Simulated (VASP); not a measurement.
# ZnRe2 (Fm-3m) in VASP: relaxation of cell and atoms with PBE

Aim: the relaxation of cell and atoms of ZnRe2 with PBE.

Everything below comes from runs of VASP 6.6.1. Logs are shortened: lines on timing, memory, paths and dates and some standing lists are left out, and cuts for length are marked.

## (1) The cell of the first run

The structure is cubic, space group Fm-3m (No. 225). Conventional cell: a = 5.753 Å, b = 5.753 Å, c = 5.753 Å, α = 90.00°, β = 90.00°, γ = 90.00°. Zn (site symmetry m-3m) has 8 Re at 2.49 Å within 3.3 Å. Within 3.3 Å of Re (site symmetry -43m) lie 4 Zn at 2.49 Å and 6 Re at 2.88 Å.

The cell was generated, and may not be a known phase.

## (2) Relaxation of cell and atoms, PBE

INCAR reads:

```
SYSTEM = ZnRe2
  PREC = Accurate
  ENCUT = 600
  EDIFF = 1E-7
  ISMEAR = 0
  SIGMA = 0.1
  LREAL = .FALSE.
  LASPH = .TRUE.
  NELM = 120
  ALGO = Normal
  ISIF = 3
  LWAVE = .FALSE.
  LCHARG = .FALSE.
  GGA = PE
  IBRION = 2
  NSW = 90
  EDIFFG = -0.04
  GGA_COMPAT = .FALSE.
  NELMIN = 4
```

KPOINTS reads:

```
regular mesh
0
G
  6 6 6
  0 0 0
```

POSCAR reads:

```
ZnRe2
1.0
    0.0000000000      2.8766070000      2.8766070000
    2.8766070000      0.0000000000      2.8766070000
    2.8766070000      2.8766070000      0.0000000000
Zn Re
1 2
Direct
    0.0000000000      0.0000000000      0.0000000000
    0.7500000000      0.7500000000      0.7500000000
    0.2500000000      0.2500000000      0.2500000000
```

Potentials or basis: VASP PAW PBE potentials, release 64 (Zn, Re).

The run is started by

```console
> cat potpaw_PBE.64/Zn/POTCAR potpaw_PBE.64/Re/POTCAR > POTCAR
> mpirun -np 1 vasp_std > vasp.out
```

OUTCAR:

```text
SYSTEM = ZnRe2
   PREC = Accurate
   ENCUT = 600
   EDIFF = 1E-7
   ISMEAR = 0
   LREAL = .FALSE.
   LASPH = .TRUE.
   NELM = 120
   ISIF = 3
   GGA = PE
   IBRION = 2
   NSW = 90
   EDIFFG = -0.04
   NELMIN = 4

 ion  position               nearest neighbor table
   1  0.000  0.000  0.000-   2 2.49   2 2.49   2 2.49   2 2.49   3 2.49   3 2.49   3 2.49   3 2.49

   2  0.750  0.750  0.750-   1 2.49   1 2.49   1 2.49   1 2.49   3 2.88   3 2.88   3 2.88   3 2.88
                             3 2.88   3 2.88
   3  0.250  0.250  0.250-   1 2.49   1 2.49   1 2.49   1 2.49   2 2.88   2 2.88   2 2.88   2 2.88
                             2 2.88   2 2.88

  LATTYP: Found a face centered cubic cell.
 ALAT       =     5.7532140000

  Lattice vectors:

 A1 = (   0.0000000000,   2.8766070000,   2.8766070000)
 A2 = (   2.8766070000,   0.0000000000,   2.8766070000)
 A3 = (   2.8766070000,   2.8766070000,   0.0000000000)

Analysis of symmetry for initial positions (statically):
=====================================================================
 Subroutine PRICEL returns:
 Original cell was already a primitive cell.

 Routine SETGRP: Setting up the symmetry group for a
 face centered cubic supercell.

 Subroutine GETGRP returns: Found 48 space group operations
 (whereof 48 operations were pure point group operations)
 out of a pool of 48 trial point group operations.

The static configuration has the point symmetry O_h .

Analysis of symmetry for dynamics (positions and initial velocities):
=====================================================================
 Subroutine PRICEL returns:
 Original cell was already a primitive cell.

 Routine SETGRP: Setting up the symmetry group for a
 face centered cubic supercell.

 Subroutine GETGRP returns: Found 48 space group operations
 (whereof 48 operations were pure point group operations)
 out of a pool of 48 trial point group operations.

The dynamic configuration has the point symmetry O_h .

 Subroutine INISYM returns: Found 48 space group operations
 (whereof 48 operations are pure point group operations),
 and found     1 'primitive' translations

----------------------------------------------------------------------------------------

                                     Primitive cell

  volume of cell :      47.6071

  direct lattice vectors                    reciprocal lattice vectors
     0.000000000  2.876607000  2.876607000    -0.173815888  0.173815888  0.173815888
     2.876607000  0.000000000  2.876607000     0.173815888 -0.173815888  0.173815888
     2.876607000  2.876607000  0.000000000     0.173815888  0.173815888 -0.173815888

  length of vectors
     4.068136633  4.068136633  4.068136633     0.301057949  0.301057949  0.301057949

  position of ions in fractional coordinates (direct lattice)
     0.000000000  0.000000000  0.000000000
     0.750000000  0.750000000  0.750000000
     0.250000000  0.250000000  0.250000000

  ion indices of the primitive-cell ions
   primitive index   ion index
                 1           1
                 2           2
                 3           3

----------------------------------------------------------------------------------------

 KPOINTS: regular mesh

Automatic generation of k-mesh.
 Grid dimensions read from file:
 generate k-points for:    6    6    6

 Generating k-lattice:

  Cartesian coordinates                     Fractional coordinates (reciprocal lattice)
    -0.028969315  0.028969315  0.028969315     0.166666667  0.000000000  0.000000000
     0.028969315 -0.028969315  0.028969315     0.000000000  0.166666667  0.000000000
     0.028969315  0.028969315 -0.028969315     0.000000000  0.000000000  0.166666667

  Length of vectors
     0.050176325  0.050176325  0.050176325

  Shift w.r.t. Gamma in fractional coordinates (k-lattice)
     0.000000000  0.000000000  0.000000000

 Subroutine IBZKPT returns following result:
 ===========================================

 Found     16 irreducible k-points:

 Following reciprocal coordinates:
            Coordinates               Weight
  0.000000  0.000000  0.000000      1.000000
  0.166667  0.000000  0.000000      8.000000
  0.333333  0.000000  0.000000      8.000000
  0.500000  0.000000  0.000000      4.000000
  0.166667  0.166667  0.000000      6.000000
  0.333333  0.166667  0.000000     24.000000
[... 8 lines left out ...]
 -0.333333  0.333333  0.166667     24.000000
 -0.333333  0.500000  0.166667     12.000000
   k-points           NKPTS =     16   k-points in BZ     NKDIM =     16   number of bands    NBANDS=     17
   number of dos      NEDOS =    301   number of ions     NIONS =      3
   total plane-waves  NPLWV =  46656
   dimension x,y,z NGX =    36 NGY =   36 NGZ =   36
   dimension x,y,z NGXF=    72 NGYF=   72 NGZF=   72
   ions per type =               1   2
   NGX,Y,Z   is equivalent  to a cutoff of  14.71, 14.71, 14.71 a.u.
   NGXF,Y,Z  is equivalent  to a cutoff of  29.42, 29.42, 29.42 a.u.
 SYSTEM =  ZnRe2
   PREC   = accura    normal or accurate (medium, high low for compatibility)
   ISTART =      0    job   : 0-new  1-cont  2-samecut
   ICHARG =      2    charge: 1-file 2-atom 10-const
   ISPIN  =      1    spin polarized calculation?
   LNONCOLLINEAR =      F non collinear calculations
   LSORBIT =      F    spin-orbit coupling
   LASPH  =      T    aspherical Exc in radial PAW
   ENCUT  =  600.0 eV  44.10 Ry    6.64 a.u.   8.13  8.13  8.13*2*pi/ulx,y,z
   NELM   =    120;   NELMIN=  4; NELMDL= -5     # of ELM steps
   EDIFF  = 0.1E-06   stopping-criterion for ELM
   LREAL  =      F    real-space projection
   EDIFFG = -.4E-01   stopping-criterion for IOM
   NSW    =     90    number of steps for IOM
   IBRION =      2    ionic relax: 0-MD 1-quasi-New 2-CG
   NFREE  =      1    steps in history (QN), initial steepest desc. (CG)
   ISIF   =      3    stress and relaxation
   ISYM   =      2    0-nonsym 1-usesym 2-fastsym
   POTIM  = 0.5000    time-step for ionic-motion
   TEBEG  =    0.0;   TEEND  =   0.0 temperature during run
   PSTRESS=    0.0 pullay stress
   NELECT =      26.0000    total number of electrons
   NUPDOWN=      -1.0000    fix difference up-down
   EMIN   =  10.00;   EMAX   =-10.00  energy-range for DOS
   EFERMI =   0.00;   METHOD = LEGACY
   ISMEAR =     0;   SIGMA  =   0.10  broadening in eV -4-tet -1-fermi 0-gaus
   EFERMI_NEDOS =   21; number of points for ismear=-14 and -15
   IALGO  =     38    algorithm
   IMIX   =      4    mixing-type and parameters
     AMIX     =   0.40;   BMIX     =  1.00
     AMIX_MAG =   1.60;   BMIX_MAG =  1.00
  volume/ion in A,a.u.               =      15.87       107.09
  Fermi-wavevector in a.u.,A,eV,Ry     =   1.338162  2.528760 24.363653  1.790678
  Thomas-Fermi vector in A             =   2.466654
   LORBIT       =      0    0 simple, 1 ext, 2 COOP (PROOUT), +10 PAW based schemes
   GGA     = PE    functional components
   LHFCALC =     F    Hartree Fock is set to
   AEXX    =    0.0000 exact exchange contribution
   IVDW    =     0    specifies the selected vdW correction
   LEPSILON=     F    determine dielectric tensor
   LRPA    =     F    only Hartree local field effects (RPA)
 conjugate gradient relaxation of ions
 non-spin polarized calculation
 Gauss-broadening in eV      SIGMA  =   0.10
  energy-cutoff  :      600.00
  volume of cell :       47.61
 maximum number of plane-waves:      1639
 NGX is ok and might be reduce to    36
   NGX = 17   NGY = 17   NGZ = 17

--------------------------------------- Ionic step        1  -------------------------------------------

 number of electron      25.9999992 magnetization

 Free energy of the ion-electron system (eV)
  ---------------------------------------------------
  ext. energy  EPLUGINS =         0.00000000
  ---------------------------------------------------
  free energy    TOTEN  =       -22.05203924 eV

  energy without entropy =      -22.02256701  energy(sigma->0) =      -22.03730312

------------------------ aborting loop because EDIFF is reached ----------------------------------------

  FORCE on cell =-STRESS in cart. coord.  units (eV):
  Direction    XX          YY          ZZ          XY          YZ          ZX
  --------------------------------------------------------------------------------------
  -------------------------------------------------------------------------------------
  Total        1.4865164      1.4865164      1.4865164     -0.0000000      0.0000000     -0.0000000
  in kB       50.0274887     50.0274887     50.0274887     -0.0000000      0.0000000     -0.0000000
  external PRESSURE =      50.0274887 kB  Pullay stress =       0.0000000 kB

 VOLUME and BASIS-vectors are now :
 -----------------------------------------------------------------------------
  energy-cutoff  :      600.00
  volume of cell :       47.61
      direct lattice vectors                 reciprocal lattice vectors
     0.000000000  2.876607000  2.876607000    -0.173815888  0.173815888  0.173815888
     2.876607000  0.000000000  2.876607000     0.173815888 -0.173815888  0.173815888
     2.876607000  2.876607000  0.000000000     0.173815888  0.173815888 -0.173815888
[... 38 lines left out ...]
 POSITION                                       TOTAL-FORCE (eV/Angst)
 -----------------------------------------------------------------------------------
      0.00000      0.00000      0.00000        -0.000000     -0.000000     -0.000000
      4.41806      4.41806      4.41806         0.000000      0.000000      0.000000
      1.47269      1.47269      1.47269        -0.000000     -0.000000     -0.000000
 -----------------------------------------------------------------------------------
    total drift:                               -0.000000      0.000000      0.000000

  FREE ENERGIE OF THE ION-ELECTRON SYSTEM (eV)
  ---------------------------------------------------
  free  energy   TOTEN  =       -21.9917412753 eV

  energy  without entropy=      -21.9600090926  energy(sigma->0) =      -21.97587518

--------------------------------------- Ionic step        3  -------------------------------------------

 number of electron      26.0000000 magnetization

 Free energy of the ion-electron system (eV)
  ---------------------------------------------------
  ext. energy  EPLUGINS =         0.00000000
  ---------------------------------------------------
  free energy    TOTEN  =       -22.06791554 eV

  energy without entropy =      -22.03787651  energy(sigma->0) =      -22.05289602

 E-fermi :   5.2870     XC(G=0): -12.4502

 val. band max:        5.2832093817   @ k =   0.5000   0.3333   0.0000
 cond. band min:       5.3303832503   @ k =   0.3333   0.1667   0.0000
 fundamental gap:      0.0471738686
 Fermi energy:         5.2869748069

 k-point     1 :       0.0000    0.0000    0.0000
  band No.  band energies     occupation
      1      -4.3139      2.00000
      2      -2.5673      2.00000
      3      -2.5673      2.00000
      4      -2.4354      2.00000
      5      -2.4354      2.00000
      6      -2.4354      2.00000
[... 9 lines left out ...]
     16       8.7908      0.00000
     17      11.0664      0.00000
[... 320 lines left out ...]
 POSITION                                       TOTAL-FORCE (eV/Angst)
 -----------------------------------------------------------------------------------
      0.00000      0.00000      0.00000         0.000000      0.000000      0.000000
      4.34676      4.34676      4.34676         0.000000      0.000000     -0.000000
      1.44892      1.44892      1.44892        -0.000000     -0.000000     -0.000000
 -----------------------------------------------------------------------------------
    total drift:                               -0.000000      0.000000      0.000000

  FREE ENERGIE OF THE ION-ELECTRON SYSTEM (eV)
  ---------------------------------------------------
  free  energy   TOTEN  =       -22.0679155391 eV

  energy  without entropy=      -22.0378765060  energy(sigma->0) =      -22.05289602

 reached required accuracy - stopping structural energy minimisation
```

Run time: 72 s. Hardware: 1 thread of Intel Xeon 8481C, shared host; peak memory 0.22 GiB.

What came out:

| Property | Result |
| --- | --- |
| Free energy | -22.0679 eV |
| Relaxed volume | 16.22 Å³/atom |
| Relaxed cell | a = 4.098 Å, b = 4.098 Å, c = 4.098 Å, α = 60.00°, β = 60.00°, γ = 60.00° |
| Space group after relaxing (to 0.1 Å) | Fm-3m (No. 225) |
| Energy gained by relaxing | 5.3 meV/atom |
| Ionic steps | 3 |
| Pressure after relaxing | -0.1 GPa |
| Band gap on the k mesh | zero (bands 13 and 14 overlap by 2.51 eV) |

The path:
| step | energy change (eV) | largest force (eV/Å) | pressure (GPa) | volume (Å³) |
| --- | --- | --- | --- | --- |
| 1 | 0.0000 | 0.0000 | 5.00 | 47.61 |
| 2 | 0.0603 | 0.0000 | -9.47 | 51.10 |
| 3 | -0.0159 | 0.0000 | -0.06 | 48.67 |

Final structure:
```
Zn Re
1.0
     0.00000    2.89784    2.89784
     2.89784    0.00000    2.89784
     2.89784    2.89784    0.00000
Zn Re
1 2
Direct
  0.00000 0.00000 0.00000
  0.75000 0.75000 0.75000
  0.25000 0.25000 0.25000
```

Caveat: the highest band is partly filled, so the run has too few bands; spin-orbit coupling is left out, which moves the levels of the heavy elements.

The gap in the log of VASP goes by the Fermi energy; the results here count the filled bands.